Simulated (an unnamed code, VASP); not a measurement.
# Cross-check of Mg2Ge between VASP and the unnamed code, part 2 of 2

One calculation is typed for both programs; each brings its own data sets. How far apart do they land? The cell is taken from a series of runs on this material, whose earlier steps may have relaxed, scaled, displaced or heated it; both programs get it as it stands.

VASP 6.6.1 and the unnamed code.

So far. Step 2 (VASP: single point, HSE06): The k-mesh is coarse for exact exchange; levels may shift by about 0.1 eV on a finer one.

## (3) the unnamed code: single point, HSE06

Level of this step: the unnamed code beside VASP: Kohn-Sham DFT, plane waves, HSE06 (unnamed code).

The unnamed code runs on its PAW soft_1 files.

The same cell, functional and mesh now go to the unnamed code, which takes its cutoff from its data sets.

The input, input.yaml:

```yaml
crystal:
  lattice:
    - [0.0, 3.2094039368, 3.2094039368]
    - [3.2094039368, 0.0, 3.2094039368]
    - [3.2094039368, 3.2094039368, 0.0]
  atoms:
    - { symbol: Mg, position: [0.25, 0.25, 0.25] }
    - { symbol: Mg, position: [0.75, 0.75, 0.75] }
    - { symbol: Ge, position: [0.0, 0.0, 0.0] }
kpoints:
  mp_grid: { grid: [4, 4, 4] }
  band_path:
    path:
      - [0.0, 0.0, 0.0]
      - [0.5, 0.0, 0.5]
      - [0.625, 0.25, 0.625]
      - [0.375, 0.375, 0.75]
      - [0.5, 0.5, 0.5]
      - [0.5, 0.25, 0.75]
    npoints: 1
hamiltonian:
  xc: hse06
  pseudopotentials: { kind: paw, paw: { folder: soft_1 } }
scf:
  occupations: { method: fixed }
  n_extra_bands: 5
output:
  eigenvalues: true
```

Command:

```bash
$ dft run input.yaml --threads 24 --pin off --max-ram 82944MiB --backend cuda --events-out ev --progress --plain --runs-dir out --devices 1 --max-vram 78GiB
```

Numbers of over 12 decimals in the logs are rounded to 6 here.

Output:

```text
scf.n_extra_bands = 5 over 17 filled bands (N_el = 34.0): the run solves 22 bands
GPUs: using 1 of 1 available (devices: 1).
Engine: dft, aarch64-unknown-linux-gnu
Pseudopotentials: kind: paw
Pseudopotential: Mg, paw, valence charge 10, recommended cutoff 420 eV (normal), soft_1/Mg.paw
Pseudopotential: Ge, paw, valence charge 14, recommended cutoff 420 eV (normal), soft_1/Ge.paw
Functional definition: HSE06
  parameter a = 0.25
  parameter omega = 0.11/bohr
  exchange = pbe_x - a*pbe_x_sr(omega) + a*exact_x_sr(omega)
  correlation = pbe_c
davidson cushion auto → on  (no smearing: the cushion is to keep the highest requested band from converging to the state above it; pin scf.eigensolver.cushion to override)
device memory: the entry about to start is reckoned to put 2.5 GiB on a device that reports 171.7 GiB free (of which the cap on the GPU budget leaves the run 78.0 GiB)
GPU FFT provider: cuFFT
GPU libraries: cuBLAS 13.8.1, cuFFT 12.4.0, cuSOLVER 12.3.2
GPU matrix products: emulated (plane waves: as basis.precision tells), large ones in fixed point in workspaces of 1.00 GiB
Crystal: 3 atoms, lattice volume = 66.115 Å³
Basis set: ecut = 420 eV, 1291 PW (Γ)
Bands: 22, of which v1, the nominal top of the filled ones, is band 17 counted from 1 (16 counted from 0)
Symmetry: 48 space group operations
Space group: Fm-3m (ITA 225), of the structure as read, at distance tolerance 4.0e-5 Å
k-points: 8 of 64
Non-local potential: Mg, projectors of the file, l = 0: 3, l = 1: 2, l = 2: 1
Non-local potential: Ge, projectors of the file, l = 0: 2, l = 1: 2, l = 2: 3, l = 3: 1
PAW form: soft (Blöchl's): semilocal exchange-correlation on the pseudo side does not see the compensation charge
PAW frozen core: Mg, regenerated for the run's functional, and the local potential with it (the file was generated under x = pbe(κ = 0.804, μ = 0.219515), c = pbe(β = 0.066725))
PAW frozen core: Ge, regenerated for the run's functional, and the local potential with it (the file was generated under x = pbe(κ = 0.804, μ = 0.219515), c = pbe(β = 0.066725))
PAW one-centre angular grid: Mg, 110 points (default); XC on 96 Gauss nodes
PAW one-centre angular grid: Ge, 590 points (default); XC on 64 Gauss nodes
Initial density: superposition of atomic densities (chi_scale 0.1, normalization cell, long waves kept (reshape's long-wave potential 0.00 eV rms))
Initial wavefunctions: pseudopotential atomic-orbital guess
GPU buffer pool allocated for 32768 grid points (all kernels)
GPU transforms: local potential and band sums: pruned to the plane-wave sphere, on 30×32×32
Functional: x = pbe(κ = 0.804, μ = 0.219515), c = pbe(β = 0.066725), warm-up for x = pbe(κ = 0.804, μ = 0.219515) + 0.25 (exact − pbe) at short range (hse, ω = 0.207870 Å⁻¹), c = pbe(β = 0.066725); HSE06 as pw.x's `hse` composes it (authors' and Libxc's form: `xc: wpbeh`)
SCF iter   1: F=—  HF=-8143.261303 eV  |F-HF|=—  |Δ(HF+E_count)|=         —  Δρ=3.38e-2  dr2=6.28e-1  ethr=1.00e-1  ⟨swp⟩=7.0  Hψ=562  notcnv=0
preconditioner: auto → none  [insulator: Δε(μ)=0.270 eV  Ē_g=8.008 eV  n_scr=14 (ndim 8)  ℏωp=12.9 eV  f_vac=0.000]
SCF iter   2: F=—  HF=-8143.215397 eV  |F-HF|=—  |Δ(HF+E_count)|=   4.59e-2  Δρ=1.39e-2  dr2=9.73e-2  ethr=1.85e-3  ⟨swp⟩=3.9  Hψ=497  notcnv=0  defer=1
iter 3 solved again at ethr=2.06e-5 eV; its pass at ethr=2.86e-4 eV (dr2=7.00e-3 eV) is discarded
SCF iter   3: F=—  HF=-8143.241439 eV  |F-HF|=—  |Δ(HF+E_count)|=   2.60e-2  Δρ=3.69e-3  dr2=7.12e-3  ethr=2.06e-5  ⟨swp⟩=2.9  Hψ=851  notcnv=0
SCF iter   4: F=—  HF=-8143.240632 eV  |F-HF|=—  |Δ(HF+E_count)|=   8.07e-4  Δρ=1.42e-3  dr2=6.61e-4  ethr=2.06e-5  ⟨swp⟩=4.2  Hψ=542  notcnv=0  defer=1
SCF iter   5: F=—  HF=-8143.240990 eV  |F-HF|=—  |Δ(HF+E_count)|=   3.58e-4  Δρ=3.17e-4  dr2=4.26e-5  ethr=1.95e-6  ⟨swp⟩=3.1  Hψ=491  notcnv=0
SCF iter   6: F=-8143.240977 eV  HF=-8143.240977 eV  |F-HF|=2.07e-7  |Δ(HF+E_count)|=   1.38e-5  Δρ=2.72e-5  dr2=3.26e-7  ethr=1.25e-7  ⟨swp⟩=3.0  Hψ=490  notcnv=0
SCF 1 stopped early in 6 iterations: F = -8143.240977 eV  dr2 = 3.26e-7
  greatest PAW one-centre occupation: 1.000 electrons in one spin orbital (limit 2), on the Mg atom at site 1 (counted from 0), in its partial waves of l = 0
device memory: the entry about to start is reckoned to put 3.2 GiB on a device that reports 171.7 GiB free (of which the cap on the GPU budget leaves the run 78.0 GiB)
GPU FFT provider: cuFFT
GPU libraries: cuBLAS 13.8.1, cuFFT 12.4.0, cuSOLVER 12.3.2
GPU matrix products: emulated (plane waves: as basis.precision tells), large ones in fixed point in workspaces of 1.00 GiB
Initial density: handed on by an earlier stage of this run
Initial wavefunctions: those handed on with the density
GPU buffer pool allocated for 32768 grid points (all kernels)
GPU transforms: local potential and band sums: pruned to the plane-wave sphere, on 30×32×32
Functional: x = pbe(κ = 0.804, μ = 0.219515) + 0.25 (exact − pbe) at short range (hse, ω = 0.207870 Å⁻¹), c = pbe(β = 0.066725); HSE06 as pw.x's `hse` composes it (authors' and Libxc's form: `xc: wpbeh`)
Exchange kernel: α = 0.2500, screened, ω = 0.2079 Å⁻¹, Wigner–Seitz truncation, v(0) = 1039.5625 eV·Å³, q-mesh 4×4×4, nearest image of the exchange supercell L = 18.16 Å, pair-density grid 18×18×18, without the augmentation charges, whose exchange is taken in its separable form by FFT convolution over the k-point mesh (sized by the pseudopotential files, 25×25×25 at the most), smooth part of the exact exchange by density-matrix convolution in up to 1.54 GiB of GPU memory as planned if the GPU has room (build and FFT work areas not counted)
Frozen-core exchange: fock
SCF iter   1: F=—  HF=-8144.828575 eV  |F-HF|=—  |Δ(HF+E_count)|=         —  Δρ=6.19e-3  dr2=1.17e-2  ethr=9.60e-9  ⟨swp⟩=8.2  Hψ=1063  notcnv=0
preconditioner: auto → none  [insulator: Δε(μ)=0.529 eV  Ē_g=8.986 eV  n_scr=14 (ndim 8)  ℏωp=12.9 eV  f_vac=0.031]
SCF iter   2: F=—  HF=-8144.815411 eV  |F-HF|=—  |Δ(HF+E_count)|=   1.32e-2  Δρ=8.76e-4  dr2=8.17e-4  ethr=9.60e-9  ⟨swp⟩=5.6  Hψ=850  notcnv=0
SCF iter   3: F=—  HF=-8144.821547 eV  |F-HF|=—  |Δ(HF+E_count)|=   6.14e-3  Δρ=6.94e-4  dr2=1.21e-4  ethr=9.60e-9  ⟨swp⟩=5.6  Hψ=799  notcnv=0
SCF iter   4: F=—  HF=-8144.821467 eV  |F-HF|=—  |Δ(HF+E_count)|=   8.02e-5  Δρ=8.54e-5  dr2=9.47e-6  ethr=9.60e-9  ⟨swp⟩=4.0  Hψ=633  notcnv=0
SCF iter   5: F=-8144.821529 eV  HF=-8144.821529 eV  |F-HF|=7.85e-8  |Δ(HF+E_count)|=   6.18e-5  Δρ=3.91e-5  dr2=8.69e-7  ethr=9.60e-9  ⟨swp⟩=4.1  Hψ=556  notcnv=0
SCF 2 stopped early in 5 iterations: F = -8144.821529 eV  dr2 = 8.69e-7
hybrid outer 1: dexx = +6.694e-3 eV, tail = 5.68e-5 eV
GPU FFT provider: cuFFT
GPU libraries: cuBLAS 13.8.1, cuFFT 12.4.0, cuSOLVER 12.3.2
GPU matrix products: emulated (plane waves: as basis.precision tells), large ones in fixed point in workspaces of 1.00 GiB
GPU buffer pool allocated for 32768 grid points (all kernels)
GPU transforms: local potential and band sums: pruned to the plane-wave sphere, on 30×32×32
Exchange kernel: α = 0.2500, screened, ω = 0.2079 Å⁻¹, Wigner–Seitz truncation, v(0) = 1039.5625 eV·Å³, q-mesh 4×4×4, nearest image of the exchange supercell L = 18.16 Å, pair-density grid 18×18×18, without the augmentation charges, whose exchange is taken in its separable form by FFT convolution over the k-point mesh (sized by the pseudopotential files, 25×25×25 at the most), smooth part of the exact exchange by density-matrix convolution in up to 1.54 GiB of GPU memory as planned if the GPU has room (build and FFT work areas not counted)
Frozen-core exchange: fock
SCF iter   1: F=—  HF=-8144.821513 eV  |F-HF|=—  |Δ(HF+E_count)|=         —  Δρ=5.09e-5  dr2=1.67e-6  ethr=8.35e-7  ⟨swp⟩=2.2  Hψ=394  notcnv=0
preconditioner: auto → none  [insulator: Δε(μ)=0.534 eV  Ē_g=8.981 eV  n_scr=14 (ndim 8)  ℏωp=12.9 eV  f_vac=0.032]
iter 2 solved again at ethr=1.25e-10 eV; its pass at ethr=3.49e-9 eV (dr2=4.24e-8 eV) is discarded
SCF iter   2: F=-8144.821513 eV  HF=-8144.821513 eV  |F-HF|=9.14e-8  |Δ(HF+E_count)|=   5.76e-7  Δρ=1.15e-5  dr2=7.39e-8  ethr=1.25e-10  ⟨swp⟩=2.1  Hψ=983  notcnv=0
SCF 3 converged in 2 iterations: F = -8144.821513 eV  dr2 = 7.39e-8
hybrid outer 2: dexx = +2.226e-7 eV, tail = 2.88e-7 eV, Δε = 3.93e-3 eV (about 5.52e-4 eV left of the loop's levels)
the search or the solves at the SCF's close seem to have found levels that the self-consistency loop had missed (the run counts 1). By its estimate they hold under 1e-12 electrons; where the run keeps them, the occupations were computed again with them
device memory: the entry about to start is reckoned to put 0.4 GiB on a device that reports 182.4 GiB free (of which the cap on the GPU budget leaves the run 78.0 GiB)
NSCF: frozen V_eff on 6 k-points
hybrid SCF converged: 2 outer / 7 inner (+6 warm-up), last move |dexx| = 2.23e-7 eV, tail = 2.88e-7 eV
Stability not checked: this state was not tested for a lower state beside it, because the functional holds exact exchange (a hybrid, or Hartree-Fock), whose exchange loop this test does not read (fock_operator; see scf.lower_state_search)
Free energy (F): -8144.821513 eV
Frozen-core exchange: fock
Harris-Foulkes:  -8144.821513 eV  (|F-HF|=9.14e-8)
Internal energy: -8144.821513 eV  (E = F + TS)
E sigma→0 (E₀):  -8144.821513 eV
Fermi energy:    6.465290 eV
--- Per-component energies (eV) ---
  E_band       = -963.993140
  E_kinetic    = 232.310722
  E_local      = -5733.690885  (includes V_loc(G=0)·N_el)
  E_nonlocal   = 605.611433
  E_hartree    = 2277.152284
  E_xc         = -101.476056
  E_vxc        = -107.998365  (∫ρ·V_xc dr)
  E_exx        = -156.774279  (= α·E_x^exact, valence–valence)
  E_paw        = -2482.805978  (= ΣΔE_a)
  E_vpaw       = -200.990687  (= ΣTr[D̂ρ^β])
  E_aug_tail   = -0.000293  (compensation charges beyond the density's cutoff)
  E_ewald      = -2784.713331
  E_core_change = -0.435129  (= ΣΔE_core)
  E_smearing   = -0.000000  (= −TS)
  E_closure    = -0.000000  (closes the sum)
  Σ components = -8144.821513   (vs F -8144.821513, Δ=9.09e-13)
--- Band table (eV; the first three rows and the last of 8) ---
  k-point 0: bands = [... 13 lower, -4.2668, 6.4653, 6.4653, 6.4653, 8.1020, 9.8066, 9.8066, 9.8066, ... 1 higher]
  k-point 1: bands = [... 13 lower, -3.7129, 3.2477, 5.9861, 5.9861, 8.4054, 10.2712, 10.2712, 11.9160, ... 1 higher]
  k-point 2: bands = [... 13 lower, -2.8684, 1.1543, 5.6625, 5.6625, 7.9921, 9.7448, 9.7448, 11.9367, ... 1 higher]
  k-point 7: bands = [... 13 lower, -2.3084, 2.4690, 2.4690, 3.5635, 9.7338, 10.8381, 10.8591, 10.8591, ... 1 higher]
```

It took 3 s on 1 × NVIDIA GB200 (shared by up to 2 runs) with 24 threads of Arm Neoverse V2, shared host; peak memory 1.2 GiB.

In the SCF lines HF is the Harris–Foulkes energy and dr2 the Hartree energy of the density residual, in eV; the loop may stop once dr2 is under the threshold and the program's other checks hold. Hψ counts applications of the Hamiltonian.

## (4) Comparison

Known differences besides the potentials themselves: exact exchange at q = 0 is treated differently, which shows on coarse meshes; VASP keeps PBE cores, the unnamed code makes them for the functional; fixed occupations in the unnamed code, narrow Gaussian smearing in VASP; the data sets hold 34 valence electrons in the unnamed code (on its PAW soft_1 files) and 18 in VASP; the cutoff is 420 eV in the unnamed code and 410 eV in VASP; VASP takes a coarser grid for exact exchange (PRECFOCK = Fast). Total energies have different zeros and are not compared.

Compared:

| quantity | unnamed code | VASP | difference |
| --- | --- | --- | --- |
| gap on the k mesh (eV) | 0.534 | 0.531 | +0.003 |

A gap on the mesh is an upper bound, since the band edges may lie between its points.

## (5) Results

```json
{
 "difference in gap on the k mesh (single point, HSE06)": "0.0027 eV"
}
```

What this shows: The difference in gap on the k mesh is 0.0027 eV (single point, HSE06), within the 0.08 eV picked in this series as the mark of a large difference. The data sets hold unlike numbers of valence electrons (34 in the unnamed code and 18 in VASP), so part of the differences may come from the potentials. How closely two codes agree says nothing of how well the functional describes the real material.

[Lines on the potential files, build, host, timing and source positions are cut from VASP's logs without a mark.]

[Logs are printed without paths, hosts, clocks, repeated set-up lines and the standing remarks that a program may print on its own settings, such as how far it seeks lower states.]

[Hosts, paths, dates, database ids (printed as entryN), source tags and the programs' standing remarks are cut or masked in the printed files.]

[VASP runs that did not converge can be left out without a line of their own.]
